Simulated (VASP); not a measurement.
# BaReO3 (Pm-3m) in VASP: settings compared

The runs below take BaReO3 through single point, with LDA, PBEsol, BLYP.

All numbers are computed with VASP 6.6.1; they aren't measurements. Logs are shortened: lines on timing, memory, paths and dates and some standing lists are left out, and cuts for length are marked.

### 1 The cell of the first run

The structure is cubic, space group Pm-3m (No. 221). Conventional cell: a = 4.065 Å, b = 4.065 Å, c = 4.065 Å, α = 90.00°, β = 90.00°, γ = 90.00°. Within 3.8 Å of Ba (site symmetry m-3m) lie 12 O at 2.87 Å and 8 Re at 3.52 Å. Within 2.7 Å of Re (site symmetry m-3m) lie 6 O at 2.03 Å. Within 2.7 Å of O (site symmetry 4/mmm) lie 2 Re at 2.03 Å.

### 2 Single point, LDA

INCAR

```
ALGO = Normal
EDIFF = 1E-7
ENCUT = 520
GGA = CA
ISIF = 2
ISMEAR = -1
LASPH = T
LCHARG = F
LREAL = F
LWAVE = F
NBANDS = 26
NELM = 80
PREC = Accurate
SIGMA = 0.1
```

KPOINTS

```
k-points
0
Gamma
  6 6 6
```

POSCAR

```
BaReO3
1.0
    4.0647320000      0.0000000000      0.0000000000
    0.0000000000      4.0647320000      0.0000000000
    0.0000000000      0.0000000000      4.0647320000
Ba Re O
1 1 3
Direct
    0.0000000000      0.0000000000      0.0000000000
    0.5000000000      0.5000000000      0.5000000000
    0.5000000000      0.5000000000      0.0000000000
    0.5000000000      0.0000000000      0.5000000000
    0.0000000000      0.5000000000      0.5000000000
```

Potentials or basis: VASP PAW LDA potentials, release 64 (Ba_sv, Re, O).

The run is started by

```
cat potpaw_LDA.64/Ba_sv/POTCAR potpaw_LDA.64/Re/POTCAR potpaw_LDA.64/O/POTCAR > POTCAR
mpirun -np 1 vasp_std > vasp.out
```

OUTCAR:

```text
EDIFF = 1E-7
   ENCUT = 520
   GGA = CA
   ISIF = 2
   ISMEAR = -1
   LASPH = T
   LREAL = F
   NELM = 80
   PREC = Accurate

 ion  position               nearest neighbor table
   1  0.000  0.000  0.000-   3 2.87   4 2.87   5 2.87   4 2.87   5 2.87   3 2.87   5 2.87   5 2.87
                             3 2.87   4 2.87   4 2.87   3 2.87   2 3.52   2 3.52   2 3.52   2 3.52
   2  0.500  0.500  0.500-   3 2.03   4 2.03   5 2.03   3 2.03   4 2.03   5 2.03   1 3.52   1 3.52
                             1 3.52   1 3.52   1 3.52   1 3.52   1 3.52   1 3.52
   3  0.500  0.500  0.000-   2 2.03   2 2.03   1 2.87   1 2.87   1 2.87   1 2.87
   4  0.500  0.000  0.500-   2 2.03   2 2.03   1 2.87   1 2.87   1 2.87   1 2.87
   5  0.000  0.500  0.500-   2 2.03   2 2.03   1 2.87   1 2.87   1 2.87   1 2.87

  LATTYP: Found a simple cubic cell.
 ALAT       =     4.0647320000

  Lattice vectors:

 A1 = (   4.0647320000,   0.0000000000,   0.0000000000)
 A2 = (   0.0000000000,   4.0647320000,   0.0000000000)
 A3 = (   0.0000000000,   0.0000000000,   4.0647320000)

Analysis of symmetry for initial positions (statically):
=====================================================================
 Subroutine PRICEL returns:
 Original cell was already a primitive cell.

 Routine SETGRP: Setting up the symmetry group for a
 simple cubic supercell.

 Subroutine GETGRP returns: Found 48 space group operations
 (whereof 48 operations were pure point group operations)
 out of a pool of 48 trial point group operations.

The static configuration has the point symmetry O_h .

Analysis of symmetry for dynamics (positions and initial velocities):
=====================================================================
 Subroutine PRICEL returns:
 Original cell was already a primitive cell.

 Routine SETGRP: Setting up the symmetry group for a
 simple cubic supercell.

 Subroutine GETGRP returns: Found 48 space group operations
 (whereof 48 operations were pure point group operations)
 out of a pool of 48 trial point group operations.

The dynamic configuration has the point symmetry O_h .

 Subroutine INISYM returns: Found 48 space group operations
 (whereof 48 operations are pure point group operations),
 and found     1 'primitive' translations

----------------------------------------------------------------------------------------

                                     Primitive cell

  volume of cell :      67.1577

  direct lattice vectors                    reciprocal lattice vectors
     4.064732000  0.000000000  0.000000000     0.246018680  0.000000000  0.000000000
     0.000000000  4.064732000  0.000000000     0.000000000  0.246018680  0.000000000
     0.000000000  0.000000000  4.064732000     0.000000000  0.000000000  0.246018680

  length of vectors
     4.064732000  4.064732000  4.064732000     0.246018680  0.246018680  0.246018680

  position of ions in fractional coordinates (direct lattice)
     0.000000000  0.000000000  0.000000000
     0.500000000  0.500000000  0.500000000
     0.500000000  0.500000000  0.000000000
     0.500000000  0.000000000  0.500000000
     0.000000000  0.500000000  0.500000000

  ion indices of the primitive-cell ions
   primitive index   ion index
                 1           1
                 2           2
                 3           3
                 4           4
                 5           5

----------------------------------------------------------------------------------------

 KPOINTS: k-points

Automatic generation of k-mesh.
 Grid dimensions read from file:
 generate k-points for:    6    6    6

 Generating k-lattice:

  Cartesian coordinates                     Fractional coordinates (reciprocal lattice)
     0.041003113  0.000000000  0.000000000     0.166666667  0.000000000  0.000000000
     0.000000000  0.041003113  0.000000000     0.000000000  0.166666667  0.000000000
     0.000000000  0.000000000  0.041003113     0.000000000  0.000000000  0.166666667

  Length of vectors
     0.041003113  0.041003113  0.041003113

  Shift w.r.t. Gamma in fractional coordinates (k-lattice)
     0.000000000  0.000000000  0.000000000

 Subroutine IBZKPT returns following result:
 ===========================================

 Found     20 irreducible k-points:

 Following reciprocal coordinates:
            Coordinates               Weight
  0.000000  0.000000  0.000000      1.000000
  0.166667  0.000000  0.000000      6.000000
  0.333333  0.000000  0.000000      6.000000
  0.500000  0.000000  0.000000      3.000000
  0.166667  0.166667  0.000000     12.000000
  0.333333  0.166667  0.000000     24.000000
[... 12 lines left out ...]
  0.500000  0.500000  0.333333      6.000000
  0.500000  0.500000  0.500000      1.000000
   k-points           NKPTS =     20   k-points in BZ     NKDIM =     20   number of bands    NBANDS=     26
   number of dos      NEDOS =    301   number of ions     NIONS =      5
   total plane-waves  NPLWV =  27000
   dimension x,y,z NGX =    30 NGY =   30 NGZ =   30
   dimension x,y,z NGXF=    60 NGYF=   60 NGZF=   60
   ions per type =               1   1   3
   NGX,Y,Z   is equivalent  to a cutoff of  12.27, 12.27, 12.27 a.u.
   NGXF,Y,Z  is equivalent  to a cutoff of  24.54, 24.54, 24.54 a.u.
 SYSTEM =  unknown system
   PREC   = accura    normal or accurate (medium, high low for compatibility)
   ISTART =      0    job   : 0-new  1-cont  2-samecut
   ICHARG =      2    charge: 1-file 2-atom 10-const
   ISPIN  =      1    spin polarized calculation?
   LNONCOLLINEAR =      F non collinear calculations
   LSORBIT =      F    spin-orbit coupling
   LASPH  =      T    aspherical Exc in radial PAW
   ENCUT  =  520.0 eV  38.22 Ry    6.18 a.u.   7.56  7.56  7.56*2*pi/ulx,y,z
   NELM   =     80;   NELMIN=  2; NELMDL= -5     # of ELM steps
   EDIFF  = 0.1E-06   stopping-criterion for ELM
   LREAL  =      F    real-space projection
   EDIFFG = 0.1E-05   stopping-criterion for IOM
   NSW    =      0    number of steps for IOM
   IBRION =     -1    ionic relax: 0-MD 1-quasi-New 2-CG
   NFREE  =      0    steps in history (QN), initial steepest desc. (CG)
   ISIF   =      2    stress and relaxation
   ISYM   =      2    0-nonsym 1-usesym 2-fastsym
   POTIM  = 0.5000    time-step for ionic-motion
   TEBEG  =    0.0;   TEEND  =   0.0 temperature during run
   PSTRESS=    0.0 pullay stress
   NELECT =      35.0000    total number of electrons
   NUPDOWN=      -1.0000    fix difference up-down
   EMIN   =  10.00;   EMAX   =-10.00  energy-range for DOS
   EFERMI =   0.00;   METHOD = LEGACY
   ISMEAR =    -1;   SIGMA  =   0.10  broadening in eV -4-tet -1-fermi 0-gaus
   EFERMI_NEDOS =   21; number of points for ismear=-14 and -15
   IALGO  =     38    algorithm
   IMIX   =      4    mixing-type and parameters
     AMIX     =   0.40;   BMIX     =  1.00
     AMIX_MAG =   1.60;   BMIX_MAG =  1.00
  volume/ion in A,a.u.               =      13.43        90.64
  Fermi-wavevector in a.u.,A,eV,Ry     =   1.317444  2.489609 23.615081  1.735659
  Thomas-Fermi vector in A             =   2.447485
   LORBIT       =      0    0 simple, 1 ext, 2 COOP (PROOUT), +10 PAW based schemes
   GGA     = CA    functional components
   LHFCALC =     F    Hartree Fock is set to
   AEXX    =    0.0000 exact exchange contribution
   IVDW    =     0    specifies the selected vdW correction
   LEPSILON=     F    determine dielectric tensor
   LRPA    =     F    only Hartree local field effects (RPA)
 non-spin polarized calculation
  energy-cutoff  :      520.00
  volume of cell :       67.16
 maximum number of plane-waves:      1856
   NGX = 15   NGY = 15   NGZ = 15

 number of electron      34.9999977 magnetization

 Free energy of the ion-electron system (eV)
  ---------------------------------------------------
  ext. energy  EPLUGINS =         0.00000000
  ---------------------------------------------------
  free energy    TOTEN  =       -43.64917339 eV

  energy without entropy =      -43.53982914  energy(sigma->0) =      -43.59450126

 E-fermi :   5.6395     XC(G=0): -11.7790

 val. band max:        5.5814747676   @ k =   0.3333   0.3333   0.1667
 cond. band min:       5.6757270561   @ k =   0.3333   0.3333   0.1667
 fundamental gap:      0.0942522884
 Fermi energy:         5.6395259142

 k-point     1 :       0.0000    0.0000    0.0000
  band No.  band energies     occupation
      1     -22.0025      2.00000
      2     -14.4226      2.00000
      3     -13.7258      2.00000
      4     -13.7258      2.00000
      5      -7.2205      2.00000
      6      -7.2205      2.00000
[... 18 lines left out ...]
     25      11.3585      0.00000
     26      11.3585      0.00000

 k-point     2 :       0.1667    0.0000    0.0000
  band No.  band energies     occupation
      1     -21.9771      2.00000
      2     -14.4218      2.00000
      3     -13.7178      2.00000
      4     -13.6603      2.00000
      5      -7.1872      2.00000
      6      -7.1872      2.00000
[... 18 lines left out ...]
     25      11.2106      0.00000
     26      11.5533      0.00000

 k-point     3 :       0.3333    0.0000    0.0000
  band No.  band energies     occupation
      1     -21.9254      2.00000
      2     -14.5076      2.00000
      3     -13.7018      2.00000
      4     -13.4077      2.00000
      5      -7.1184      2.00000
      6      -7.1184      2.00000
[... 18 lines left out ...]
     25      11.6510      0.00000
     26      11.8315      0.00000

 k-point     4 :       0.5000    0.0000    0.0000
  band No.  band energies     occupation
      1     -21.8990      2.00000
      2     -14.5731      2.00000
      3     -13.6938      2.00000
      4     -13.2380      2.00000
      5      -7.0830      2.00000
      6      -7.0830      2.00000
[... 18 lines left out ...]
     25      11.8957      0.00000
     26      11.8959      0.00000
[... 380 lines left out ...]
      1     -21.8017      2.00000
      2     -13.6624      2.00000
      3     -13.3981      2.00000
      4     -13.3422      2.00000
      5      -7.7365      2.00000
      6      -7.6345      2.00000
[... 18 lines left out ...]
     25      11.7775      0.00000
     26      12.4245      0.00000

 k-point    19 :       0.5000    0.5000    0.3333
  band No.  band energies     occupation
      1     -21.7863      2.00000
      2     -13.4960      2.00000
      3     -13.3274      2.00000
      4     -13.3274      2.00000
      5      -7.7720      2.00000
      6      -7.7720      2.00000
[... 18 lines left out ...]
     25      12.2500      0.00000
     26      12.8675      0.00000

 k-point    20 :       0.5000    0.5000    0.5000
  band No.  band energies     occupation
      1     -21.7717      2.00000
      2     -13.2874      2.00000
      3     -13.2874      2.00000
      4     -13.2874      2.00000
      5      -7.9281      2.00000
      6      -7.9281      2.00000
[... 18 lines left out ...]
     25      12.7255      0.00000
     26      12.7261      0.00000

------------------------ aborting loop because EDIFF is reached ----------------------------------------

  FORCE on cell =-STRESS in cart. coord.  units (eV):
  Direction    XX          YY          ZZ          XY          YZ          ZX
  --------------------------------------------------------------------------------------
  -------------------------------------------------------------------------------------
  Total       -4.6877956     -4.6877956     -4.6877956      0.0000000      0.0000000     -0.0000000
  in kB     -111.8364829   -111.8364829   -111.8364829      0.0000000      0.0000000     -0.0000000
  external PRESSURE =    -111.8364829 kB  Pullay stress =       0.0000000 kB

 VOLUME and BASIS-vectors are now :
 -----------------------------------------------------------------------------
  energy-cutoff  :      520.00
  volume of cell :       67.16
      direct lattice vectors                 reciprocal lattice vectors
     4.064732000  0.000000000  0.000000000     0.246018680  0.000000000  0.000000000
     0.000000000  4.064732000  0.000000000     0.000000000  0.246018680  0.000000000
     0.000000000  0.000000000  4.064732000     0.000000000  0.000000000  0.246018680

 POSITION                                       TOTAL-FORCE (eV/Angst)
 -----------------------------------------------------------------------------------
      0.00000      0.00000      0.00000         0.000000      0.000000      0.000000
      2.03237      2.03237      2.03237         0.000000      0.000000      0.000000
      2.03237      2.03237      0.00000         0.000000      0.000000      0.000000
      2.03237      0.00000      2.03237         0.000000      0.000000      0.000000
      0.00000      2.03237      2.03237         0.000000      0.000000      0.000000
 -----------------------------------------------------------------------------------
    total drift:                                0.000000      0.000000     -0.000000

  FREE ENERGIE OF THE ION-ELECTRON SYSTEM (eV)
  ---------------------------------------------------
  free  energy   TOTEN  =       -43.6491733855 eV

  energy  without entropy=      -43.5398291444  energy(sigma->0) =      -43.59450126
```

Run time: 48 s. Hardware: 1 thread of Intel Xeon 8259CL, shared host; peak memory 0.17 GiB.

What came out:

* Free energy: -43.6492 eV
* Pressure: -11.2 GPa
* Band gap on the k mesh: zero (an odd number of electrons rules out a gap without spin polarisation)

Levels at points of the mesh, in eV from the Fermi level:
| k point | band 14 | band 15 | band 16 | band 17 | band 18 | band 19 | band 20 | band 21 |
| --- | --- | --- | --- | --- | --- | --- | --- | --- |
| (0.00, 0.00, 0.00) | -3.52 | -3.52 | -3.52 | -2.42 | -2.42 | -2.42 | 1.06 | 1.06 |
| (0.50, 0.00, 0.00) | -5.00 | -4.09 | -4.09 | -2.25 | 0.30 | 0.30 | 1.07 | 3.17 |
| (0.50, 0.50, 0.00) | -4.07 | -4.07 | -3.26 | 0.32 | 0.32 | 1.04 | 1.91 | 4.60 |
| (0.50, 0.50, 0.50) | -3.18 | -3.18 | -3.18 | 1.39 | 1.39 | 1.39 | 3.38 | 3.38 |

Caveat: the cell stands under tension; spin-orbit coupling is left out, which moves the levels of the heavy elements; an odd number of electrons without spin polarisation forces a metal; a magnetic or distorted state may lie lower.

### 3 Single point, PBEsol

INCAR

```
ALGO = Normal
EDIFF = 1E-7
ENCUT = 520
GGA = PS
ISIF = 2
ISMEAR = -1
LASPH = True
LCHARG = False
LREAL = False
LWAVE = False
NBANDS = 26
NELM = 60
PREC = Accurate
SIGMA = 0.1
```

KPOINTS is that of step 2.

POSCAR is that of step 2.

Potentials or basis: VASP PAW PBE potentials, release 64 (Ba_sv, Re, O).

The run is started by

```
cat potpaw_PBE.64/Ba_sv/POTCAR potpaw_PBE.64/Re/POTCAR potpaw_PBE.64/O/POTCAR > POTCAR
mpirun -np 1 vasp_std > vasp.out
```

Run time: 64 s. Hardware: 1 thread of Intel Xeon 8259CL, shared host; peak memory 0.19 GiB.

Results (log left out):

* Free energy: -41.3120 eV
* Pressure: -6.7 GPa
* Band gap on the k mesh: zero (an odd number of electrons rules out a gap without spin polarisation)

Levels at points of the mesh, in eV from the Fermi level:
| k point | band 15 | band 16 | band 17 | band 18 | band 19 | band 20 |
| --- | --- | --- | --- | --- | --- | --- |
| (0.00, 0.00, 0.00) | -3.53 | -3.53 | -2.42 | -2.42 | -2.42 | 1.08 |
| (0.50, 0.00, 0.00) | -4.09 | -4.09 | -2.25 | 0.30 | 0.30 | 1.09 |
| (0.50, 0.50, 0.00) | -4.09 | -3.27 | 0.31 | 0.31 | 1.05 | 1.90 |
| (0.50, 0.50, 0.50) | -3.19 | -3.19 | 1.39 | 1.39 | 1.39 | 3.35 |

Caveat: the cell stands under tension; the PAW data sets were made with another functional, which shifts forces and pressure a little; spin-orbit coupling is left out, which moves the levels of the heavy elements; an odd number of electrons without spin polarisation forces a metal; a magnetic or distorted state may lie lower.

### 4 Single point, BLYP

INCAR

```
PREC = Accurate
ENCUT = 520
EDIFF = 1E-7
ISMEAR = -1
SIGMA = 0.1
LREAL = F
LASPH = T
NELM = 100
ALGO = Normal
ISIF = 2
LWAVE = F
LCHARG = T
GGA = B5
ALDAX = 1.0
AGGAX = 1.0
AGGAC = 1.0
ALDAC = 0.0
LELF = T
LVHAR = T
NBANDS = 26
```

KPOINTS

```
Automatic mesh
0
Gamma
  6 6 6
```

POSCAR is that of step 3.

The run is started by

```
cat potpaw_PBE.64/Ba_sv/POTCAR potpaw_PBE.64/Re/POTCAR potpaw_PBE.64/O/POTCAR > POTCAR
mpirun -np 1 vasp_std > vasp.out
```

Run time: 83 s. Hardware: 1 thread of Intel Xeon 8259CL, shared host; peak memory 0.19 GiB.

It converged, with:

| Property | Result |
| --- | --- |
| Free energy | -36.5389 eV |
| Pressure | 8.2 GPa |
| Band gap on the k mesh | zero (an odd number of electrons rules out a gap without spin polarisation) |

Levels at points of the mesh, in eV from the Fermi level:
```
           k point  band 14  band 15  band 16  band 17  band 18  band 19  band 20  band 21
(0.00, 0.00, 0.00)    -3.56    -3.56    -3.56    -2.34    -2.34    -2.34     1.17     1.17
(0.50, 0.00, 0.00)    -4.96    -4.10    -4.10    -2.17     0.27     0.27     1.18     3.29
(0.50, 0.50, 0.00)    -4.11    -4.11    -3.32     0.29     0.29     1.03     2.02     4.69
(0.50, 0.50, 0.50)    -3.24    -3.24    -3.24     1.35     1.35     1.35     3.56     3.56
```

Caveat: the cell stands under pressure; the PAW data sets were made with another functional, which shifts forces and pressure a little; spin-orbit coupling is left out, which moves the levels of the heavy elements; an odd number of electrons without spin polarisation forces a metal; a magnetic or distorted state may lie lower.

### 5 Summary

| level | potentials or basis | gap on the mesh (eV) | pressure (GPa) |
| --- | --- | --- | --- |
| LDA | VASP PAW LDA potentials, release 64 (Ba_sv, Re, O) | none | -11.2 |
| PBEsol | VASP PAW PBE potentials, release 64 (Ba_sv, Re, O) | none | -6.7 |
| BLYP | VASP PAW PBE potentials, release 64 (Ba_sv, Re, O) | none | 8.2 |

Alike in all rows: task single point; no spin polarisation; cell as given; k mesh 6 × 6 × 6; cutoff (eV) 520; smearing fermi-dirac 0.1 eV.

Caveats: spin-orbit coupling is left out, which moves the levels of the heavy elements; an odd number of electrons without spin polarisation forces a metal; a magnetic or distorted state may lie lower; the cell stands under tension (at least some runs); the PAW data sets were made with another functional, which shifts forces and pressure a little (at least some runs); the cell stands under pressure (at least some runs).

Absolute energies hang on the potentials; compare differences alone.

The gap in the log of VASP goes by the Fermi energy; the results here count the filled bands.